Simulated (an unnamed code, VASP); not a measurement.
# BAs in two plane-wave programs

Aim: how closely do two programs agree when they are given the same cell, functional and k mesh? The structure shown is the end of the unnamed-code relaxation below.

Calculated with the unnamed code; plane waves, with VASP 6.6.1 beside it; PBE.

## Step 1: The starting structure

It takes space group I-4m2 (No. 119, tetragonal). The conventional cell has a = 3.299 Å, b = 3.299 Å, c = 4.878 Å, α = 90.00°, β = 90.00°, γ = 90.00°. Nearest to B lie 4 As at 2.05 Å. Nearest to As lie 4 B at 2.05 Å. Farther neighbours are not listed.

Coordinates:

```cif
data_structure
_symmetry_space_group_name_H-M 'I-4m2'
_symmetry_Int_Tables_number 119
_cell_length_a 3.2987
_cell_length_b 3.2987
_cell_length_c 4.8779
_cell_angle_alpha 90.000
_cell_angle_beta 90.000
_cell_angle_gamma 90.000
_cell_volume 53.08
loop_
_atom_site_label
_atom_site_type_symbol
_atom_site_symmetry_multiplicity
_atom_site_Wyckoff_symbol
_atom_site_fract_x
_atom_site_fract_y
_atom_site_fract_z
_atom_site_occupancy
B1 B 2 a 0.00000 0.00000 0.00000 1
As1 As 2 c 0.00000 0.50000 0.25000 1
```

## Step 2: unnamed code: relaxation, PBE

The unnamed code runs on its PAW soft_1 files.

This run makes the geometry at which the two programs are then compared.

input.yaml reads:

```yaml
crystal:
  lattice:
    - [0.0, 2.3325240911, 2.4274976956]
    - [2.3325240911, 0.0, 2.4274976956]
    - [2.3325240911, 2.3325240911, 0.0]
  atoms:
    - { symbol: B, position: [0.0, 0.0, 0.0] }
    - { symbol: As, position: [0.75, 0.75, 0.75] }
  conventional_axes: [[-1, 1, 1], [1, -1, 1], [1, 1, -1]]
kpoints:
  mp_grid: { grid: [12, 12, 12] }
hamiltonian:
  xc: pbe
  pseudopotentials: { kind: paw, paw: { folder: soft_1 } }
scf:
  occupations: { method: gaussian, width: 0.02 }
output:
  forces: true
  stress: true
  eigenvalues: true
relax:
  adjacent_minimum: "off"
  f_tol: 0.001
  max_steps: 60
  cell: { stress_tol: 0.01, fix: [a, b, gamma] }
```

Started as:

```sh
dft run input.yaml --threads 4 --pin off --max-ram 10240MiB --backend cpu --events-out ev --progress --plain --runs-dir out
```

Numbers of over 12 decimals in the logs are rounded to 6 here.

Log:

```text
Engine: dft, aarch64-unknown-linux-gnu
Pseudopotentials: kind: paw
Pseudopotential: B, paw, valence charge 3, recommended cutoff 420 eV (normal), soft_1/B.paw
Pseudopotential: As, paw, valence charge 15, recommended cutoff 420 eV (normal), soft_1/As.paw
Functional definition: PBE
  parameter kappa = 0.804
  parameter beta = 0.066725
  exchange = pbe_x(kappa = kappa, mu = beta*pi^2/3)
  correlation = pbe_c(beta = beta)
Crystal: 2 atoms, lattice volume = 26.414 Å³
Basis set: ecut = 420 eV, 533 PW (Γ), exchange–correlation on 48×48×48 points (8 copies of the dense FFT grid, shifted against one another)
Bands: 13, of which v1, the nominal top of the filled ones, is band 9 counted from 1 (8 counted from 0)
Symmetry: 8 space group operations
Space group: I-4m2 (ITA 119), of the structure as read, at distance tolerance 3.0e-5 Å
k-points: 163 of 1728 (time reversal used)
Non-local potential: B, projectors of the file, l = 0: 2, l = 1: 2, l = 2: 1
Non-local potential: As, projectors of the file, l = 0: 2, l = 1: 2, l = 2: 3, l = 3: 1
PAW form: soft (Blöchl's): semilocal exchange-correlation on the pseudo side does not see the compensation charge
PAW one-centre angular grid: B, 110 points (default); XC on 64 Gauss nodes
PAW one-centre angular grid: As, 590 points (default); XC on 64 Gauss nodes
Initial density: superposition of atomic densities (chi_scale 0.1, normalization cell, long waves kept (reshape's long-wave potential 0.00 eV rms))
Initial wavefunctions: pseudopotential atomic-orbital guess
Functional: x = pbe(κ = 0.804, μ = 0.219515), c = pbe(β = 0.066725)
SCF iter   1: F=—  HF=-5012.753540 eV  |F-HF|=—  |Δ(HF+E_count)|=         —  Δρ=8.20e-2  dr2=2.29e0  ethr=3.10e-3  ⟨swp⟩=5.7  Hψ=12094  notcnv=0
preconditioner: auto → none  [insulator: Δε(μ)=1.467 eV  Ē_g=12.697 eV  σ=0.020 eV  W_gap=1.00  n_scr=8 (ndim 8)  ℏωp=20.4 eV  f_vac=0.000  D(μ)=0.00/eV (n_scr^D=0)  ε∞_Penn≈3.6]
SCF iter   2: F=—  HF=-5012.091300 eV  |F-HF|=—  |Δ(HF+E_count)|=   6.62e-1  Δρ=2.62e-2  dr2=1.53e-1  ethr=3.10e-3  ⟨swp⟩=3.0  Hψ=4947  notcnv=0
SCF iter   3: F=—  HF=-5012.061847 eV  |F-HF|=—  |Δ(HF+E_count)|=   2.95e-2  Δρ=1.13e-2  dr2=2.26e-2  ethr=8.52e-4  ⟨swp⟩=2.7  Hψ=3869  notcnv=0
SCF iter   4: F=—  HF=-5012.061929 eV  |F-HF|=—  |Δ(HF+E_count)|=   8.21e-5  Δρ=4.81e-3  dr2=4.82e-3  ethr=1.26e-4  ⟨swp⟩=2.9  Hψ=3676  notcnv=0
SCF iter   5: F=—  HF=-5012.061093 eV  |F-HF|=—  |Δ(HF+E_count)|=   8.36e-4  Δρ=1.10e-3  dr2=2.45e-4  ethr=2.68e-5  ⟨swp⟩=3.0  Hψ=4234  notcnv=0
SCF iter   6: F=—  HF=-5012.061104 eV  |F-HF|=—  |Δ(HF+E_count)|=   1.14e-5  Δρ=1.39e-4  dr2=3.74e-6  ethr=1.36e-6  ⟨swp⟩=2.8  Hψ=3628  notcnv=0
SCF iter   7: F=—  HF=-5012.061107 eV  |F-HF|=—  |Δ(HF+E_count)|=   2.15e-6  Δρ=7.98e-6  dr2=1.27e-8  ethr=5.56e-10  ⟨swp⟩=4.0  Hψ=10295  notcnv=0
SCF iter   8: F=-5012.061107 eV  HF=-5012.061107 eV  |F-HF|=1.73e-11  |Δ(HF+E_count)|=   2.17e-8  Δρ=4.65e-7  dr2=5.16e-11  ethr=7.05e-11  ⟨swp⟩=2.2  Hψ=6954  notcnv=0
SCF 1 converged in 8 iterations: F = -5012.061107 eV  dr2 = 5.16e-11
  greatest PAW one-centre occupation: 0.999 electrons in one spin orbital (limit 2), on the As atom at site 1 (counted from 0), in its partial waves of l = 2
relax step   1: F+E_penalty+E_count = -5012.06110660 eV  Δ(F+E_penalty+E_count) = +0.000e0 eV  max|allowed force component| = 1.795e-16 eV/Å  Δτ_max = 0.0000 Å  P = +7.498 GPa  Ω = 26.414 Å³  fix = [a, b, gamma]  reactions: a +10.503, b +10.503 GPa  (8 SCF iters, dr2 threshold 1.00e-7 eV, accepted)
[...]
relax step   2: F+E_penalty+E_count = -5012.06161586 eV  Δ(F+E_penalty+E_count) = -5.093e-4 eV  max|allowed force component| = 5.291e-17 eV/Å  Δτ_max = 0.0000 Å  P = +6.727 GPa  Ω = 26.541 Å³  energy of the carried Pulay correction = -6.866e-5 eV  fix = [a, b, gamma]  reactions: a +10.103, b +10.103 GPa  (5 SCF iters, dr2 threshold 2.00e-7 eV, accepted)
[...]
relax step   3: F+E_penalty+E_count = -5012.06161712 eV  Δ(F+E_penalty+E_count) = -1.264e-6 eV  max|allowed force component| = 1.084e-16 eV/Å  Δτ_max = 0.0000 Å  P = +6.739 GPa  Ω = 26.539 Å³  energy of the carried Pulay correction = -6.755e-5 eV  fix = [a, b, gamma]  reactions: a +10.109, b +10.109 GPa  (3 SCF iters, dr2 threshold 1.50e-9 eV, accepted)
[...]
relax step   4: F+E_penalty+E_count = -5012.06168794 eV  Δ(F+E_penalty+E_count) = -7.082e-5 eV  max|allowed force component| = 7.893e-17 eV/Å  Δτ_max = 0.0000 Å  P = +6.743 GPa  Ω = 26.539 Å³  fix = [a, b, gamma]  reactions: a +10.111, b +10.111 GPa  stress off target by 7.20e-3 GPa on what of the cell is left free  SCF on the basis re-selected at this cell (its energy is not comparable with the rows above)  (5 SCF iters)
basis re-selected at this cell: Δ(F+E_penalty+E_count) = -7.082e-5 eV, ΔP = +0.004 GPa vs the last step (what re-selecting the basis moved, of the pressure what is left beyond the Pulay correction that the steps carried, after the strain that the cell walked since its last selection, with what the two solves' SCF thresholds leave and, on support functions, any second-order correction that the steps lacked; it is no m [...]
SCF converged after 5 iterations
Free energy (F): -5012.061688 eV
Harris-Foulkes:  -5012.061688 eV  (|F-HF|=1.82e-12)
Internal energy: -5012.061688 eV  (E = F + TS)
E sigma→0 (E₀):  -5012.061688 eV
Fermi energy:    11.683740 eV
--- Per-component energies (eV) ---
  E_band       = -211.760883
  E_kinetic    = 148.084507
  E_local      = -1930.617918  (includes V_loc(G=0)·N_el)
  E_nonlocal   = -384.188516
  E_hartree    = 1092.183760
  E_xc         = -103.802960
  E_vxc        = -113.232602  (∫ρ·V_xc dr)
  E_paw        = -2092.435461  (= ΣΔE_a)
  E_vpaw       = -116.173871  (= ΣTr[D̂ρ^β])
  E_aug_tail   = -0.000003  (compensation charges beyond the density's cutoff)
  E_ewald      = -1741.285098
  E_smearing   = -0.000000  (= −TS)
  E_closure    = -0.000000  (closes the sum)
  Σ components = -5012.061688   (vs F -5012.061688, Δ=0.00e0)
--- Forces (eV/Å), atoms counted from 1 ---
  atom   1  B     -0.00000000     0.00000000     0.00000000
  atom   2  As    -0.00000000     0.00000000     0.00000000
  max |Σ_I F_I| component: 1.75e-16 eV/Å
--- Stress (GPa, compression-positive) ---
       10.110838      -0.000000      -0.000000
       -0.000000      10.110838       0.000000
       -0.000000       0.000000       0.007198
  P = ⅓ Tr σ = 6.7430 GPa (67.430 kbar)
--- Band table (eV; the first three rows and the last of 163) ---
  k-point 0: bands = [... 5 lower, -4.5259, 10.8099, 11.2733, 11.2733, 14.3493, 14.3493, 14.6355, 16.0995]
  k-point 1: bands = [... 5 lower, -4.4089, 10.0256, 10.7766, 11.0564, 14.5155, 14.6541, 14.9297, 16.6923]
  k-point 2: bands = [... 5 lower, -4.0615, 8.1153, 10.2401, 10.6064, 14.4603, 15.3023, 15.4569, 17.9908]
  k-point 162: bands = [... 5 lower, -0.4601, 2.2123, 7.2287, 7.2287, 12.8742, 12.9387, 22.7259, 22.7259]
--- Relaxed structure (3 steps of the walk, 3 accepted, 1 SCFs on fresh bases) ---
  F+E_penalty+E_count = -5012.06168794 eV   max|allowed force component| = 7.893e-17 eV/Å   (the final SCF, on the basis selected at the relaxed cell)
  cell:  # Å, volume = 26.5391 Å³
    - [-3.180666311129453e-19, 2.3325240911, 2.438957]
    - [2.3325240911, 0, 2.438957]
    - [2.3325240911, 2.3325240911, -3.056225680422673e-19]
  atoms:
    - { symbol: B, position: [0, 0, 0] }
    - { symbol: As, position: [0.75, 0.75, 0.750000] }
```

The job ended after 5.5 s (4 threads of Arm Neoverse V2, shared host; peak memory 0.39 GiB).

## Step 3: VASP: single point, PBE, pair 1

The same cell, functional, mesh and smearing now go to VASP, with its own data sets.

Lines of VASP's logs that name or quote its potential files are left out.

INCAR reads:

```
SYSTEM = BAs
PREC = Accurate
ENCUT = 500
EDIFF = 1E-06
NELM = 120
ISMEAR = 0
SIGMA = 0.02
LREAL = .FALSE.
ALGO = Normal
GGA = PE
NBANDS = 10
LORBIT = 11
LWAVE = .FALSE.
LCHARG = .FALSE.
ISIF = 2
LASPH = .TRUE.
GGA_COMPAT = .FALSE.
EFERMI = MIDGAP
KPAR = 2
```

POSCAR reads:

```
BAs
1.0
    0.0000000000      2.3325240911      2.4389572537
    2.3325240911      0.0000000000      2.4389572537
    2.3325240911      2.3325240911      0.0000000000
B As
1 1
Direct
    0.0000000000      0.0000000000      0.0000000000
    0.7500000000      0.7500000000      0.7500000000
```

KPOINTS reads:

```
Automatic mesh
0
Gamma
12 12 12
0 0 0
```

PAW data sets: B and As (PBE family, release 64).

Started as:

```sh
mpirun -np 2 vasp_std
```

Log:

```text
[banner, memory and clock lines left out]
running    2 mpi-ranks, on    1 nodes
 distrk:  each k-point on    1 cores,    2 groups
 distr:  one band on    1 cores,    1 groups

 POSCAR found type information on POSCAR B As
 POSCAR found :  2 types and       2 ions
 LDA part: xc-table for (Slater+PW92), standard interpolation
 POSCAR, INCAR and KPOINTS ok, starting setup
 FFT: planning ... GRIDC
 FFT: planning ... GRID_SOFT
 FFT: planning ... GRID
 WAVECAR not read
 entering main loop
       N       E                     dE             d eps       ncg     rms          rms(c)
DAV:   1     0.118370501084E+02    0.11837E+02   -0.38107E+03  3260   0.692E+02
DAV:   2    -0.113989969136E+02   -0.23236E+02   -0.22103E+02  4474   0.106E+02
DAV:   3    -0.120454428641E+02   -0.64645E+00   -0.64516E+00  3940   0.172E+01
DAV:   4    -0.120471032598E+02   -0.16604E-02   -0.16603E-02  3872   0.975E-01
DAV:   5    -0.120471057461E+02   -0.24863E-05   -0.24863E-05  3846   0.388E-02    0.512E+00
DAV:   6    -0.114304013944E+02    0.61670E+00   -0.17266E+00  3486   0.584E+00    0.249E+00
DAV:   7    -0.113646450747E+02    0.65756E-01   -0.21564E-01  4014   0.244E+00    0.100E+00
DAV:   8    -0.113574154530E+02    0.72296E-02   -0.21489E-02  3620   0.886E-01    0.105E-01
DAV:   9    -0.113577244429E+02   -0.30899E-03   -0.70996E-04  3778   0.171E-01    0.610E-02
DAV:  10    -0.113578831349E+02   -0.15869E-03   -0.21649E-04  3614   0.953E-02    0.137E-02
DAV:  11    -0.113578878667E+02   -0.47318E-05   -0.50388E-06  4100   0.164E-02    0.118E-02
DAV:  12    -0.113578877440E+02    0.12267E-06   -0.26000E-06  3568   0.948E-03
   1 F= -.11357888E+02 E0= -.11357888E+02  d E =0.000000E+00
```

Parts of OUTCAR (step 3):

```text
ion  position               nearest neighbor table
   1  0.000  0.000  0.000-   2 2.05   2 2.05   2 2.05   2 2.05
   2  0.750  0.750  0.750-   1 2.05   1 2.05   1 2.05   1 2.05

  LATTYP: Found a body centered tetragonal cell.
 ALAT       =     3.2986872042
 C/A-ratio  =     1.4787441808

 Subroutine GETGRP returns: Found  8 space group operations
 (whereof  8 operations were pure point group operations)

The static configuration has the point symmetry D_2d.

 Found    163 irreducible k-points:

   k-points           NKPTS =    163   k-points in BZ     NKDIM =    163   number of bands    NBANDS=     10

   dimension x,y,z NGX =    28 NGY =   28 NGZ =   24
   dimension x,y,z NGXF=    56 NGYF=   56 NGZF=   48

   ENCUT  =  500.0 eV  36.75 Ry    6.06 a.u.   6.15  6.15  6.01*2*pi/ulx,y,z

   NELECT =       8.0000    total number of electrons

 k-points in reciprocal lattice and weights: Automatic mesh
   0.00000000  0.00000000  0.00000000       0.001
   0.08333333  0.00000000  0.00000000       0.005
   0.16666667 -0.00000000  0.00000000       0.005
   0.25000000 -0.00000000  0.00000000       0.005
   0.33333333 -0.00000000  0.00000000       0.005
   0.41666667 -0.00000000  0.00000000       0.005
   0.50000000 -0.00000000  0.00000000       0.002
   0.08333333  0.08333333  0.00000000       0.001
   0.16666667  0.08333333  0.00000000       0.005
[...]
-0.33333333  0.16666667  0.50000000       0.002
  -0.25000000  0.25000000  0.50000000       0.001

 average (electrostatic) potential at core
       1 -26.4548       2 -48.4969

 E-fermi :   6.9839

 k-point     1 :       0.0000    0.0000    0.0000
  band No.  band energies     occupation
      1      -9.2216      2.00000
      2       6.1152      2.00000
      3       6.5782      2.00000
      4       6.5782      2.00000
      5       9.6516      0.00000
      6       9.6516      0.00000
      7       9.9371      0.00000
      8      11.4236      0.00000
      9      16.1470      0.00000
    ...

 k-point     2 :       0.0833    0.0000    0.0000
  band No.  band energies     occupation
      1      -9.1045      2.00000
      2       5.3304      2.00000
      3       6.0813      2.00000
      4       6.3609      2.00000
      5       9.8186      0.00000
      6       9.9562      0.00000
      7      10.2318      0.00000
      8      12.0122      0.00000
      9      16.6202      0.00000
    ...

 k-point     3 :       0.1667   -0.0000    0.0000
  band No.  band energies     occupation
      1      -8.7569      2.00000
      2       3.4179      2.00000
      3       5.5442      2.00000
      4       5.9105      2.00000
      5       9.7659      0.00000
      6      10.6036      0.00000
      7      10.7579      0.00000
      8      13.3024      0.00000
      9      17.2314      0.00000
    ...

  Total        1.7964864      1.7964864      0.1305700      0.0000000      0.0000000      0.0000000
  in kB      108.4546206    108.4546206      7.8825669      0.0000000      0.0000000      0.0000000
  external PRESSURE =      74.9306027 kB  Pullay stress =       0.0000000 kB

  energy-cutoff  :      500.00
  volume of cell :       26.54
      direct lattice vectors                 reciprocal lattice vectors
     0.000000000  2.332524091  2.438957254    -0.214360058  0.214360058  0.205005643
     2.332524091  0.000000000  2.438957254     0.214360058 -0.214360058  0.205005643
     2.332524091  2.332524091  0.000000000     0.214360058  0.214360058 -0.205005643

 POSITION                                       TOTAL-FORCE (eV/Angst)
 -----------------------------------------------------------------------------------
      0.00000      0.00000      0.00000         0.000000      0.000000     -0.000000
      3.49879      3.49879      3.65844        -0.000000     -0.000000      0.000000
 -----------------------------------------------------------------------------------
    total drift:                                0.000000      0.000000     -0.000000

  FREE ENERGIE OF THE ION-ELECTRON SYSTEM (eV)
  ---------------------------------------------------
  free  energy   TOTEN  =       -11.3578877440 eV

  energy  without entropy=      -11.3578877440  energy(sigma->0) =      -11.35788774

 total charge
# of ion       s       p       d       tot
------------------------------------------
    1        0.664   1.208   0.000   1.872
    2        1.172   1.683   0.094   2.949
--------------------------------------------------
tot          1.836   2.891   0.094   4.821

[... 3 further parts left out ...]
```

The run ends at a pressure of 7.49 GPa.

## Step 4: Differences

Known differences besides the potentials themselves: the data sets hold 18 valence electrons in the unnamed code (on its PAW soft_1 files) and 8 in VASP; the cutoff is 420 eV in the unnamed code and 500 eV in VASP; the unnamed code's pressure holds a Pulay correction, VASP's none. Total energies have different zeros and are not compared.

The two programs side by side:

```csv
quantity,unnamed code,VASP,difference
pressure (GPa),6.74,7.49,-0.75
gap on the k mesh (eV),0.821,0.811,+0.010
```

A gap on the mesh is an upper bound, since the band edges may lie between its points.

## Step 5: unnamed code: relaxation, PBE

This run makes the geometry at which the two programs are then compared. The cell compared in this pair holds 26.96 Å³, against 26.54 Å³ for the pair before.

The structure compared here is the end of the unnamed-code relaxation.

input.yaml: that of step 2 with these lines changed.

```diff
@@ -2,5 +2,5 @@
   lattice:
-    - [0.0, 2.3325240911, 2.4274976956]
-    - [2.3325240911, 0.0, 2.4274976956]
-    - [2.3325240911, 2.3325240911, 0.0]
+    - [0.0, 2.3565707312, 2.4160534594]
+    - [2.3565707312, 0.0, 2.4160534594]
+    - [2.3565707312, 2.3565707312, 0.0]
   atoms:
```

Started as:

```sh
dft run input.yaml --threads 4 --pin off --max-ram 10240MiB --backend cpu --events-out ev --progress --plain --runs-dir out
```

Log:

```text
[...]
Crystal: 2 atoms, lattice volume = 26.835 Å³
Basis set: ecut = 420 eV, 533 PW (Γ), exchange–correlation on 48×48×48 points (8 copies of the dense FFT grid, shifted against one another)
Bands: 13, of which v1, the nominal top of the filled ones, is band 9 counted from 1 (8 counted from 0)
Symmetry: 8 space group operations
[...]
k-points: 163 of 1728 (time reversal used)
[...]
k-point 162: bands = [... 5 lower, -0.5590, 2.1322, 6.9405, 6.9405, 12.5234, 12.5638, 22.3363, 22.3363]
--- Relaxed structure (3 steps of the walk, 3 accepted, 1 SCFs on fresh bases) ---
[...]
cell:  # Å, volume = 26.9619 Å³
    - [0, 2.3565707312, 2.427498]
    - [2.3565707312, 0, 2.427498]
    - [2.3565707312, 2.3565707312, 0]
  atoms:
    - { symbol: B, position: [0, 0, 0] }
    - { symbol: As, position: [0.75, 0.75, 0.750000] }
[key lines of the parts left out:]
SCF converged after 5 iterations
Free energy (F): -5012.090018 eV
Fermi energy:    11.445728 eV
P = ⅓ Tr σ = 4.3263 GPa (43.263 kbar)
```

Run time: 5.5 s. Hardware: 4 threads of Arm Neoverse V2, shared host; peak memory 0.39 GiB.

## Step 6: VASP: single point, PBE, pair 2

The same cell, functional, mesh and smearing now go to VASP, with its own data sets.

INCAR is that of step 3.

POSCAR reads:

```
BAs
1.0
    0.0000000000      2.3565707312      2.4274976956
    2.3565707312      0.0000000000      2.4274976956
    2.3565707312      2.3565707312      0.0000000000
B As
1 1
Direct
    0.0000000000      0.0000000000      0.0000000000
    0.7500000000      0.7500000000      0.7500000000
```

KPOINTS is that of step 3.

Started as:

```sh
mpirun -np 2 vasp_std
```

Log:

```text
[... set-up lines as in an earlier step ...]
 entering main loop
       N       E                     dE             d eps       ncg     rms          rms(c)
DAV:   1     0.120406823295E+02    0.12041E+02   -0.37124E+03  3268   0.683E+02
DAV:   2    -0.114118186637E+02   -0.23453E+02   -0.22278E+02  4618   0.106E+02
DAV:   3    -0.120454882583E+02   -0.63367E+00   -0.63248E+00  3942   0.171E+01
DAV:   4    -0.120471164060E+02   -0.16281E-02   -0.16280E-02  4006   0.948E-01
[...]
DAV:  10    -0.113881529327E+02   -0.16151E-03   -0.21803E-04  3622   0.954E-02    0.135E-02
DAV:  11    -0.113881580896E+02   -0.51568E-05   -0.54671E-06  4108   0.170E-02    0.115E-02
DAV:  12    -0.113881580225E+02    0.67077E-07   -0.26913E-06  3574   0.961E-03
   1 F= -.11388158E+02 E0= -.11388158E+02  d E =0.000000E+00
```

From OUTCAR (step 6):

```text
  Total        1.2067682      1.2067682      0.1212760      0.0000000      0.0000000     -0.0000000
  in kB       71.7108148     71.7108148      7.2066869      0.0000000      0.0000000     -0.0000000
  external PRESSURE =      50.2094388 kB  Pullay stress =       0.0000000 kB

 POSITION                                       TOTAL-FORCE (eV/Angst)
 -----------------------------------------------------------------------------------
      0.00000      0.00000      0.00000         0.000000      0.000000     -0.000000
      3.53486      3.53486      3.64125        -0.000000     -0.000000      0.000000
 -----------------------------------------------------------------------------------
    total drift:                               -0.000000     -0.000000     -0.000000

  FREE ENERGIE OF THE ION-ELECTRON SYSTEM (eV)
  ---------------------------------------------------
  free  energy   TOTEN  =       -11.3881580225 eV

  energy  without entropy=      -11.3881580225  energy(sigma->0) =      -11.38815802

[... 1 part as in an earlier step ...]

[... 2 further parts left out ...]
[key lines of the parts left out:]
E-fermi :   6.8186
```

The run ends at a pressure of 5.02 GPa.

[end of part 1 of 2]

[Lines on the potential files, build, host, timing and source positions are cut from VASP's logs without a mark.]

[Logs are printed without paths, hosts, clocks, repeated set-up lines and the standing remarks that a program may print on its own settings, such as how far it seeks lower states.]

[Hosts, paths, dates, database ids (printed as entryN), source tags and the programs' standing remarks are cut or masked in the printed files.]

[VASP runs that did not converge can be left out without a line of their own.]
